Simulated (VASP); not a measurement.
# In16HCO23 (a cell with a defect) in VASP: single point with LDA

Aim: the single point of In16HCO23 (a cell with a defect) with LDA.

Everything below comes from runs of VASP 6.6.1. Logs are shortened: lines on timing, memory, paths and dates and some standing lists are left out, and cuts for length are marked.

## (1) The cell of the first run

The cell holds a defect, 41 atoms: a = 8.910 Å, b = 8.910 Å, c = 8.910 Å, α = 109.47°, β = 109.47°, γ = 109.47°.

## (2) Single point, LDA, collinear spin

INCAR reads:

```
SYSTEM = In16HCO23
  PREC = Accurate
  ENCUT = 520
  EDIFF = 1E-6
  ISMEAR = -1
  SIGMA = 0.01
  LREAL = Auto
  LASPH = .TRUE.
  NELM = 200
  ALGO = Normal
  ISIF = 2
  LWAVE = .FALSE.
  LCHARG = .FALSE.
  ISPIN = 2
  MAGMOM = 0 0 0 0 0 0 0.01 0 0.01 0 0 0.01 0 0 0 0 0.13 0.01 0.01 0 0.11 0 0.02 0.01 0.01 0.01 0 0 0 0.01 0.03 0.01 0.01 0.01 0 0 0.02 0.08 0.03 0 0
  LORBIT = 11
  NUPDOWN = 1.0
  NBANDS = 206
  GGA_COMPAT = .FALSE.
```

KPOINTS reads:

```
Automatic mesh
0
Gamma
  1 1 1
  0.25 0.25 0.25
```

POSCAR reads:

```
In16HCO23
1.0
   -5.1442825144      5.1442825144      5.1442825144
    5.1442825144     -5.1442825144      5.1442825144
    5.1442825144      5.1442825144     -5.1442825144
In C O H
16 1 23 1
Direct
    0.2803660456      0.5290002894      0.7468214509
    0.7157310239      0.4659521709      0.2503201497
    0.0029553156      0.4994344462      0.0015143865
   -0.0027293395      0.0008769626      0.5003633947
    0.7529034375      0.2812611624      0.5352980373
    0.2379205263      0.7242006505      0.4747126824
    0.7810154079      0.0302199694      0.7526865016
    0.2173972752      0.9673476400      0.2500806636
    0.5325283773      0.7489635006      0.2627946366
    0.7532307859      0.7846467577      0.0307562477
    0.4990516050      0.0008479872     -0.0011396060
    0.5096607192      0.4945589192      0.5108677408
    0.2490853580      0.2169994328      0.9676173788
    0.4674907484      0.2463276223      0.7188764326
    0.9682012711      0.2511854174      0.2202880417
    0.0317880516      0.7504633317      0.7864726738
    0.5201681570      0.7683598684      0.5606471960
    0.7764938915      0.5408411411      0.5365610116
    0.5082551880      0.2342095246      0.9643751836
    0.7722932731      0.7270963595      0.2600251900
    0.2283064653      0.4503963446      0.4676393758
    0.2729508095      0.0116348500      0.0468720497
    0.4581818977      0.4653271636      0.2269553930
    0.9571583802      0.7271109670      0.9922629420
    0.7350022201      0.2274842739      0.2731135348
    0.9658431431      0.5105602431      0.2397387488
    0.2298480141      0.9674261850      0.5060208047
    0.0430274362      0.2710958819      0.0096734252
    0.0355954828      0.4876312854      0.7647772730
    0.7325791185      0.9981111591      0.9658519115
    0.2738441439      0.7382401988      0.2213728047
    0.9918931239      0.9568030457      0.7289362160
    0.7309261074      0.2640258464      0.7742141178
    0.2552103122      0.7707046548      0.7330578161
    0.2265035591      0.2700728723      0.7370609791
    0.4919331455      0.7631848704      0.0247804606
    0.0083745307      0.0434119811      0.2724514121
    0.7549004211      0.0266147537      0.4851247904
    0.5458212935      0.5295239850      0.7787449834
    0.4671767032      0.2254679848      0.4590373941
    0.4368846815      0.6636795241      0.4131530600
```

Potentials or basis: VASP PAW LDA potentials, release 64 (In_d, C, O, H).

On the command line:

```bash
cat potpaw_LDA.64/In_d/POTCAR potpaw_LDA.64/C/POTCAR potpaw_LDA.64/O/POTCAR potpaw_LDA.64/H/POTCAR > POTCAR
mpirun -np 1 vasp_std > vasp.out
```

OUTCAR:

```text
SYSTEM = In16HCO23
   PREC = Accurate
   ENCUT = 520
   EDIFF = 1E-6
   ISMEAR = -1
   LREAL = Auto
   LASPH = .TRUE.
   NELM = 200
   ISIF = 2
   ISPIN = 2
   LORBIT = 11
   NUPDOWN = 1.0

 ion  position               nearest neighbor table
   1  0.280  0.529  0.747-  29 2.16  35 2.16  21 2.18  36 2.20  34 2.28  39 2.28  12 3.40   6 3.42
                            11 3.44  14 3.44  16 3.45  10 3.46   9 3.77   4 3.85  15 3.85   5 3.86
   2  0.716  0.466  0.250-  26 2.17  20 2.18  18 2.22  19 2.23  23 2.23  25 2.26  11 3.39  12 3.40
                            13 3.42   9 3.42  15 3.42   5 3.44   6 3.81  14 3.89   4 3.90   3 3.91
   3  0.003  0.499  0.002-  29 2.20  31 2.20  28 2.20  33 2.21  24 2.22  26 2.23  16 3.40   5 3.40
                            15 3.41   8 3.41   7 3.42   6 3.44  13 3.85   9 3.85   1 3.88  10 3.90
   4  0.997  0.001  0.500-  27 2.18  35 2.21  32 2.21  38 2.21  37 2.21  20 2.22   9 3.39  13 3.41
                             7 3.42  10 3.42  14 3.43   8 3.43   6 3.77   5 3.83   1 3.85  15 3.86
   5  0.753  0.281  0.535-  25 2.16  38 2.17  29 2.21  40 2.23  18 2.25  33 2.25  12 3.33   3 3.40
                             7 3.43  16 3.43  14 3.44   2 3.44   4 3.83   1 3.86  15 3.88   9 3.90
   6  0.238  0.724  0.475-  27 2.12  34 2.14  26 2.18  41 2.20  17 2.22  21 2.39  31 2.42   8 3.41
                             1 3.42   3 3.44  15 3.45  12 3.66   9 3.70   4 3.77  16 3.79  14 3.81
   7  0.781  0.030  0.753-  30 2.17  17 2.20  33 2.23  32 2.24  28 2.26  38 2.30   4 3.42   3 3.42
                            15 3.42  13 3.43   5 3.43   9 3.58  10 3.83  11 3.85  14 3.87  16 3.88
   8  0.217  0.967  0.250-  22 2.15  40 2.16  31 2.22  37 2.23  27 2.25  24 2.26  16 3.40  10 3.40
                             6 3.41   3 3.41   4 3.43  14 3.43  12 3.84  11 3.88  13 3.89  15 3.90
   9  0.533  0.749  0.263-  41 2.03  36 2.08  31 2.17  38 2.20  20 2.22  23 2.27  17 2.64  10 3.31
                             4 3.39   2 3.42   7 3.58  12 3.66   6 3.70  11 3.76   1 3.77   3 3.85
  10  0.753  0.785  0.031-  24 2.15  39 2.16  30 2.21  20 2.23  37 2.25  36 2.25   9 3.31   8 3.40
                            15 3.41   4 3.42  11 3.43   1 3.46  12 3.80   7 3.83  16 3.83   3 3.90
  11  0.499  0.001  0.999-  19 2.18  36 2.19  30 2.20  34 2.21  25 2.22  22 2.22   2 3.39  13 3.40
                            16 3.41  15 3.42  10 3.43   1 3.44   9 3.76   6 3.82  14 3.83   7 3.85
  12  0.510  0.495  0.511-  41 2.14  40 2.16  18 2.19  39 2.20  21 2.28  17 2.29  23 2.32   5 3.33
                            14 3.33   1 3.40   2 3.40   6 3.66   9 3.66  10 3.80  16 3.80   8 3.84
  13  0.249  0.217  0.968-  28 2.16  23 2.16  22 2.22  35 2.22  32 2.25  19 2.27  11 3.40   4 3.41
                            14 3.42   2 3.42  16 3.42   7 3.43   3 3.85   9 3.88   8 3.89   1 3.90
  14  0.467  0.246  0.719-  19 2.14  33 2.17  39 2.20  27 2.22  40 2.26  35 2.28  12 3.33  13 3.42
                             4 3.43   8 3.43   5 3.44   1 3.44   6 3.81  11 3.83   7 3.87   2 3.89
  15  0.968  0.251  0.220-  21 2.15  37 2.16  30 2.21  28 2.23  25 2.24  26 2.27   3 3.41  10 3.41
                            11 3.42   2 3.42   7 3.42   6 3.45   1 3.85   4 3.86   5 3.88   8 3.90
  16  0.032  0.750  0.786-  18 2.15  34 2.16  32 2.17  24 2.20  22 2.27  29 2.30   8 3.40   3 3.40
                            11 3.41  13 3.42   5 3.43   1 3.45   6 3.79  12 3.80  10 3.83   7 3.88
  17  0.520  0.768  0.561-  41 1.10   7 2.20   6 2.22  12 2.29   9 2.64
  18  0.776  0.541  0.537-  16 2.15  12 2.19   2 2.22   5 2.25
  19  0.508  0.234  0.964-  14 2.14  11 2.18   2 2.23  13 2.27
  20  0.772  0.727  0.260-   2 2.18   9 2.22   4 2.22  10 2.23
  21  0.228  0.450  0.468-  15 2.15   1 2.18  12 2.28   6 2.39
  22  0.273  0.012  0.047-   8 2.15  13 2.22  11 2.22  16 2.27
  23  0.458  0.465  0.227-  13 2.16   2 2.23   9 2.27  12 2.32
[... 16 lines left out ...]
  40  0.467  0.225  0.459-  12 2.16   8 2.16   5 2.23  14 2.26
  41  0.437  0.664  0.413-  17 1.10   9 2.03  12 2.14   6 2.20

  LATTYP: Found a body centered cubic cell.
 ALAT       =    10.2885650288

  Lattice vectors:

 A1 = (  -5.1442825144,   5.1442825144,   5.1442825144)
 A2 = (   5.1442825144,  -5.1442825144,   5.1442825144)
 A3 = (   5.1442825144,   5.1442825144,  -5.1442825144)

Analysis of symmetry for initial positions (statically):
=====================================================================
 Subroutine PRICEL returns:
 Original cell was already a primitive cell.

 Routine SETGRP: Setting up the symmetry group for a
 body centered cubic supercell.

 Subroutine GETGRP returns: Found  1 space group operations
 (whereof  1 operations were pure point group operations)
 out of a pool of 48 trial point group operations.

The static configuration has the point symmetry C_1 .

Analysis of symmetry for dynamics (positions and initial velocities):
=====================================================================
 Subroutine PRICEL returns:
 Original cell was already a primitive cell.

 Routine SETGRP: Setting up the symmetry group for a
 body centered cubic supercell.

 Subroutine GETGRP returns: Found  1 space group operations
 (whereof  1 operations were pure point group operations)
 out of a pool of 48 trial point group operations.

The dynamic configuration has the point symmetry C_1 .

Analysis of structural, dynamic, and magnetic symmetry:
=====================================================================
 Subroutine PRICEL returns:
 Original cell was already a primitive cell.

 Routine SETGRP: Setting up the symmetry group for a
 body centered cubic supercell.

 Subroutine GETGRP returns: Found  1 space group operations
[... 163 lines left out ...]
   ISIF   =      2    stress and relaxation
   ISYM   =      2    0-nonsym 1-usesym 2-fastsym
   POTIM  = 0.5000    time-step for ionic-motion
   TEBEG  =    0.0;   TEEND  =   0.0 temperature during run
   PSTRESS=    0.0 pullay stress
   NELECT =     351.0000    total number of electrons
   NUPDOWN=       1.0000    fix difference up-down
   EMIN   =  10.00;   EMAX   =-10.00  energy-range for DOS
   EFERMI =   0.00;   METHOD = LEGACY
   ISMEAR =    -1;   SIGMA  =   0.01  broadening in eV -4-tet -1-fermi 0-gaus
   EFERMI_NEDOS =   21; number of points for ismear=-14 and -15
   IALGO  =     38    algorithm
   IMIX   =      4    mixing-type and parameters
     AMIX     =   0.40;   BMIX     =  1.00
     AMIX_MAG =   1.60;   BMIX_MAG =  1.00
  volume/ion in A,a.u.               =      13.28        89.63
  Fermi-wavevector in a.u.,A,eV,Ry     =   1.414162  2.672378 27.209655  1.999853
  Thomas-Fermi vector in A             =   2.535732
   LORBIT       =     11    0 simple, 1 ext, 2 COOP (PROOUT), +10 PAW based schemes
   GGA     = CA    functional components
   LHFCALC =     F    Hartree Fock is set to
   AEXX    =    0.0000 exact exchange contribution
   IVDW    =     0    specifies the selected vdW correction
   LEPSILON=     F    determine dielectric tensor
   LRPA    =     F    only Hartree local field effects (RPA)
 spin polarized calculation
  energy-cutoff  :      520.00
  volume of cell :      544.55
 maximum number of plane-waves:     14672
 NGX is ok and might be reduce to    70
   NGX = 33   NGY = 33   NGZ = 33

 number of electron     351.0000002 magnetization       1.0000221

 Free energy of the ion-electron system (eV)
  ---------------------------------------------------
  ext. energy  EPLUGINS =         0.00000000
  ---------------------------------------------------
  free energy    TOTEN  =      -255.78572371 eV

  energy without entropy =     -255.78572371  energy(sigma->0) =     -255.78572371

 E-fermi :   5.7593     XC(G=0): -11.3269

 val. band max:        5.5019379626   @ k =   0.2500   0.2500   0.2500
 cond. band min:       6.0117691529   @ k =   0.2500   0.2500   0.2500
 fundamental gap:      0.5098311903
 Fermi energy:         5.6698841101

 spin component 1

 k-point     1 :       0.2500    0.2500    0.2500
  band No.  band energies     occupation
      1     -12.3984      1.00000
      2     -12.3293      1.00000
      3     -12.2901      1.00000
      4     -12.2106      1.00000
      5     -11.9971      1.00000
      6     -11.9475      1.00000
[... 179 lines left out ...]
    186      10.3414      0.00000
    187      10.3823      0.00000
 Fermi energy:         5.7592773316

 spin component 2

 k-point     1 :       0.2500    0.2500    0.2500
  band No.  band energies     occupation
      1     -12.3882      1.00000
      2     -12.3175      1.00000
      3     -12.2700      1.00000
      4     -12.1861      1.00000
      5     -11.9775      1.00000
      6     -11.9288      1.00000
[... 179 lines left out ...]
    186      10.3685      0.00000
    187      10.3998      0.00000
 [bands above 187 left out]

------------------------ aborting loop because EDIFF is reached ----------------------------------------

  FORCE on cell =-STRESS in cart. coord.  units (eV):
  Direction    XX          YY          ZZ          XY          YZ          ZX
  --------------------------------------------------------------------------------------
  -------------------------------------------------------------------------------------
  Total      -25.0522571    -25.1800764    -26.2157992     -0.2646958     -3.0282289     -3.1165872
  in kB      -73.7094240    -74.0854975    -77.1328290     -0.7787951     -8.9097365     -9.1697065
  external PRESSURE =     -74.9759168 kB  Pullay stress =       0.0000000 kB

 VOLUME and BASIS-vectors are now :
 -----------------------------------------------------------------------------
  energy-cutoff  :      520.00
  volume of cell :      544.55
      direct lattice vectors                 reciprocal lattice vectors
    -5.144282514  5.144282514  5.144282514     0.000000000  0.097195284  0.097195284
     5.144282514 -5.144282514  5.144282514     0.097195284  0.000000000  0.097195284
     5.144282514  5.144282514 -5.144282514     0.097195284  0.097195284  0.000000000

 POSITION                                       TOTAL-FORCE (eV/Angst)
 -----------------------------------------------------------------------------------
      5.12091      2.56282      0.32175         0.005999      0.003679      0.032426
      0.00278      2.57265      4.79119        -0.003743      0.005481     -0.042602
      2.56182     -2.54624      2.57664        -0.016037     -0.016297      0.009094
     -2.55172      7.69974      2.56074        -0.008973      0.023976      0.017585
      0.32746      5.17999      2.56631         0.049447     -0.003725      0.008901
      4.94362     -0.05951      2.50737         0.012289      0.020537      0.001088
[... 33 lines left out ...]
      1.11800      3.60484      1.20174         0.134269      0.063903      0.009169
      3.29207      0.95868      3.53624        -0.258074     -0.173409     -0.007118
 -----------------------------------------------------------------------------------
    total drift:                                0.001205     -0.028191     -0.026716

  FREE ENERGIE OF THE ION-ELECTRON SYSTEM (eV)
  ---------------------------------------------------
  free  energy   TOTEN  =      -255.7857237107 eV

  energy  without entropy=     -255.7857237106  energy(sigma->0) =     -255.78572371

 total charge

# of ion       s       p       d       tot
------------------------------------------
    1        0.654   0.640  10.040  11.334
    2        0.654   0.629  10.036  11.319
    3        0.652   0.629  10.043  11.324
    4        0.655   0.632  10.044  11.331
    5        0.657   0.637  10.039  11.333
    6        0.706   0.687  10.032  11.425
[... 33 lines left out ...]
   40        1.555   3.404   0.000   4.960
   41        0.620   0.068   0.000   0.688
--------------------------------------------------
tot         47.918  89.985 160.604 298.507

 magnetization (x)

# of ion       s       p       d       tot
------------------------------------------
    1       -0.001  -0.001  -0.000  -0.001
    2       -0.000  -0.000   0.000  -0.000
    3       -0.000   0.000   0.001   0.001
    4       -0.000   0.000   0.001   0.000
    5       -0.000   0.000   0.001   0.001
    6       -0.003   0.001   0.004   0.003
[... 33 lines left out ...]
   40        0.000   0.002   0.000   0.002
   41       -0.002   0.006   0.000   0.003
--------------------------------------------------
tot          0.032   0.610   0.037   0.680
```

Wall time 20 min (1 thread of Intel Xeon 8259CL, shared host); peak memory 0.69 GiB.

What came out:

| Quantity | Value |
| --- | --- |
| Free energy | -255.7857 eV |
| Pressure | -7.5 GPa |
| Largest force | 0.311 eV/Å |
| Net moment | 1.00 μB per cell |
| Site moments | In -0.00, +0.00, +0.02, +0.01, +0.03 (each value once); C +0.29; O +0.01, +0.00, +0.09, +0.03, +0.07, +0.02 (each value once); H +0.00 μB |
| Valence electrons inside the program's atomic spheres | In 11.33, 11.32, 11.43, 11.36, 11.37, 11.34, 11.38, 11.35 (each value once); C 2.36; O 4.96, 4.95, 4.93, 4.94, 4.97, 4.98 (each value once); H 0.69 |

Forces on the atoms (eV/Å):
```
In   0.006  0.004  0.032
In  -0.004  0.005 -0.043
In  -0.016 -0.016  0.009
In  -0.009  0.024  0.018
In   0.049 -0.004  0.009
In   0.012  0.021  0.001
In   0.024  0.017  0.029
In  -0.005  0.005 -0.053
In  -0.039 -0.005  0.097
In   0.054  0.006 -0.018
In  -0.001  0.003 -0.002
In  -0.002  0.073 -0.046
In  -0.065 -0.006 -0.025
In   0.021 -0.053  0.006
In  -0.016 -0.048 -0.029
In  -0.025  0.032  0.023
C    0.129  0.112  0.023
O   -0.070  0.022 -0.128
O    0.076 -0.011 -0.110
O    0.111 -0.103 -0.025
O    0.077  0.004  0.030
O   -0.096 -0.083 -0.016
O   -0.053  0.071  0.089
O    0.022  0.092  0.100
O    0.024 -0.109  0.087
O   -0.075  0.104 -0.005
O   -0.013 -0.101  0.059
O   -0.014 -0.114 -0.076
O    0.100 -0.081  0.001
O    0.120  0.105  0.001
O    0.040 -0.046 -0.089
O    0.092  0.032  0.116
O   -0.086 -0.012  0.107
O    0.010  0.088 -0.088
O   -0.098  0.080  0.016
O   -0.060  0.045  0.073
O   -0.086 -0.018 -0.098
O   -0.009  0.080 -0.013
O   -0.001 -0.104 -0.064
O    0.134  0.064  0.009
H   -0.258 -0.173 -0.007
```

Caveat: the k points lie up to 0.86 Å⁻¹ apart, too coarse for converged energies, forces and pressures; spin-orbit coupling is left out, which moves the levels of the heavy elements; the total moment is fixed, so each spin has its own Fermi level and the state may be an excited one.
